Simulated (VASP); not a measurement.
Set up this calculation in VASP 6.6.1, as the native input.

```
Task                   : single point
Functional             : PBE
Potentials or basis    : VASP PAW PBE potentials, release 64 (Bi_d, Sb, O)
Cutoff                 : 520 eV
k mesh                 : 2 × 3 × 3
Occupations            : fermi-dirac, width 0.1 eV
Spin                   : no spin polarisation
Dipole correction      : no
Further INCAR settings : LREAL = Auto; ALGO = Fast; EDIFF = 1e-06; NBANDS = 98
```

The structure of Bi3Sb4O16 (a cell with a defect) lies in POSCAR:

```
Bi3Sb4O16
1.0
    0.0000000000      9.7209000000      0.0000000000
    5.4317400000      0.0000000000      0.0000000000
   -1.5807620000      2.4302250000     -5.7803420000
Bi Sb O
3 4 16
Direct
    0.3858091584      0.7804953170      0.5389594595
    0.1136244585      0.2201580036      0.4603931740
    0.7492457280      0.5009455711      0.5001702321
    0.0036521830     -0.0179699062     -0.0228363650
    0.2498731437      0.5002437025     -0.0003797353
    0.4959849828      0.0184746747      0.0223187486
    0.7498814430      0.5000886706     -0.0003380423
    0.5242110887      0.9623460117      0.6972417895
    0.0808047565      0.5208040751      0.2937028639
   -0.0243222546      0.0372420083      0.3019252148
    0.4189740347      0.4797055103      0.7055430284
    0.2033148705      0.1434744065      0.8609130740
    0.3676927544      0.3539587814      0.1489522592
    0.2963810238      0.8569983474      0.1384668935
    0.1320058656      0.6464347295      0.8502439821
    1.0158997114      0.9490719991      0.6632474341
    0.5997068777      0.5442061838      0.3155981082
    0.4836836539      0.0517275788      0.3363110695
    0.8996381530      0.4562089419      0.6834389730
    0.6884071080      0.1627081056      0.8966632078
    0.8871257593      0.3382649297      0.1023659154
    0.8112845553      0.8375328096      0.1026077696
    0.6122953677      0.6621449552      0.8976608996
```

These files were run (other wordings do the same):

INCAR

```
ALGO     = Fast           # electronic algorithm
EDIFF    = 1E-6           # SCF threshold, eV
ENCUT    = 520            # plane-wave cutoff, eV
GGA      = PE             # functional
ISIF     = 2              # what is computed and relaxed
ISMEAR   = -1             # smearing method
LASPH    = T              # aspherical terms in the spheres
LCHARG   = F              # write CHGCAR
LREAL    = Auto         
LWAVE    = F              # write WAVECAR
NBANDS   = 98             # bands
NELM     = 100            # most SCF steps
PREC     = Accurate       # precision mode
SIGMA    = 0.1            # smearing width, eV
```

KPOINTS

```
k-points
0
Gamma
  2 3 3
```

Potentials or basis: VASP PAW PBE potentials, release 64 (Bi_d, Sb, O).

Launch:

```bash
$ cat potpaw_PBE.64/Bi_d/POTCAR potpaw_PBE.64/Sb/POTCAR potpaw_PBE.64/O/POTCAR > POTCAR
$ mpirun -np 1 vasp_std > vasp.out
```

It gave:

* Pressure: 6.3 GPa
* Largest force: 0.126 eV/Å
* Band gap on the k mesh: none (metal or under the smearing width)

Caveat: the k mesh is coarse (spacing up to 0.40 Å⁻¹), so the values aren't converged; spin-orbit coupling is left out, which moves the levels of the heavy elements; an odd number of electrons without spin polarisation forces a metal; a magnetic or distorted state may lie lower.

Wall time 20 min on 1 thread of Intel(R) Xeon(R) Platinum 8488C (Sapphire Rapids), with other jobs on the host, peak memory 0.45 GiB.
